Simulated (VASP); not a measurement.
Set up this calculation in VASP 6.6.1, as the native input.

- Task: single point
- Functional: PBEsol
- Potentials or basis: VASP PAW PBE potentials, release 64 (Ga_d, Lu, Ni)
- Cutoff: 520 eV
- k mesh: 2 × 2 × 2
- Occupations: gaussian, width 0.05 eV
- Spin: no spin polarisation
- Dipole correction: no
- Further INCAR settings: LREAL = Auto; ALGO = Normal; EDIFF = 1e-06; NBANDS = 136

The structure of LuGa2Ni lies in POSCAR:

```
LuGa2Ni
1.0
    6.5560783176      0.0000000000      0.0000000000
    0.0000000000      6.5560783176      0.0000000000
    0.0000000000      0.0000000000      6.5560783176
Ga Lu Ni
8 4 4
Direct
    0.7129571274      0.6478168224      1.0123598764
    0.9059787144      0.9948654660      0.1700063960
    1.0080785201      0.3949717658      0.1955041952
    0.2702534964      0.0676971231      0.1532569979
    0.3907931605      0.3142573338      0.8212263460
    0.3221522246      0.6040753330      0.1059752806
    0.8153696566      0.2887686785      0.8442940547
    0.4142957267      0.8618899061      0.7780891279
    0.0606372538      0.5827487968      0.6056941670
    0.5985888326      0.3160444489      0.3680281492
    0.5855944719      0.8348298063      0.3841766050
    0.0832522137      0.0787508767      0.5849750981
    0.6021735787      0.5649833336      0.6627624454
    0.0919621476      0.8260978928      0.9121018641
    0.7731304630      0.9007467065      0.7464021686
    0.5895286717      0.0610699716      0.0179458127
```

One way to write it, as run:

INCAR

```
ALGO     = Normal         # electronic algorithm
EDIFF    = 1E-6           # SCF threshold, eV
ENCUT    = 520            # plane-wave cutoff, eV
GGA      = PS             # functional
ISIF     = 2              # what is computed and relaxed
ISMEAR   = 0              # smearing method
LASPH    = True           # aspherical terms in the spheres
LCHARG   = False          # write CHGCAR
LREAL    = Auto         
LWAVE    = False          # write WAVECAR
NBANDS   = 136            # bands
NELM     = 80             # most SCF steps
PREC     = Accurate       # precision mode
SIGMA    = 0.05           # smearing width, eV
```

KPOINTS

```
k-points
0
Gamma
  2 2 2
```

Potentials or basis: VASP PAW PBE potentials, release 64 (Ga_d, Lu, Ni).

Run with:

```sh
$ cat potpaw_PBE.64/Ga_d/POTCAR potpaw_PBE.64/Lu/POTCAR potpaw_PBE.64/Ni/POTCAR > POTCAR
$ mpirun -np 1 vasp_std > vasp.out
```

It gave:

The pressure is 2.9 GPa. The largest force is 1.157 eV/Å and the band gap on the k mesh is zero (bands 122 and 123 overlap by 0.41 eV).

Caveat: the k points lie up to 0.48 Å⁻¹ apart; the PAW data sets were made with another functional, which shifts forces and pressure a little; spin-orbit coupling is left out, which moves the levels of the heavy elements.

It took 14 min on 1 thread of Intel(R) Xeon(R) Platinum 8259CL CPU @ 2.50GHz (Skylake/Cascade Lake), with other jobs on the host, peak memory 0.48 GiB.
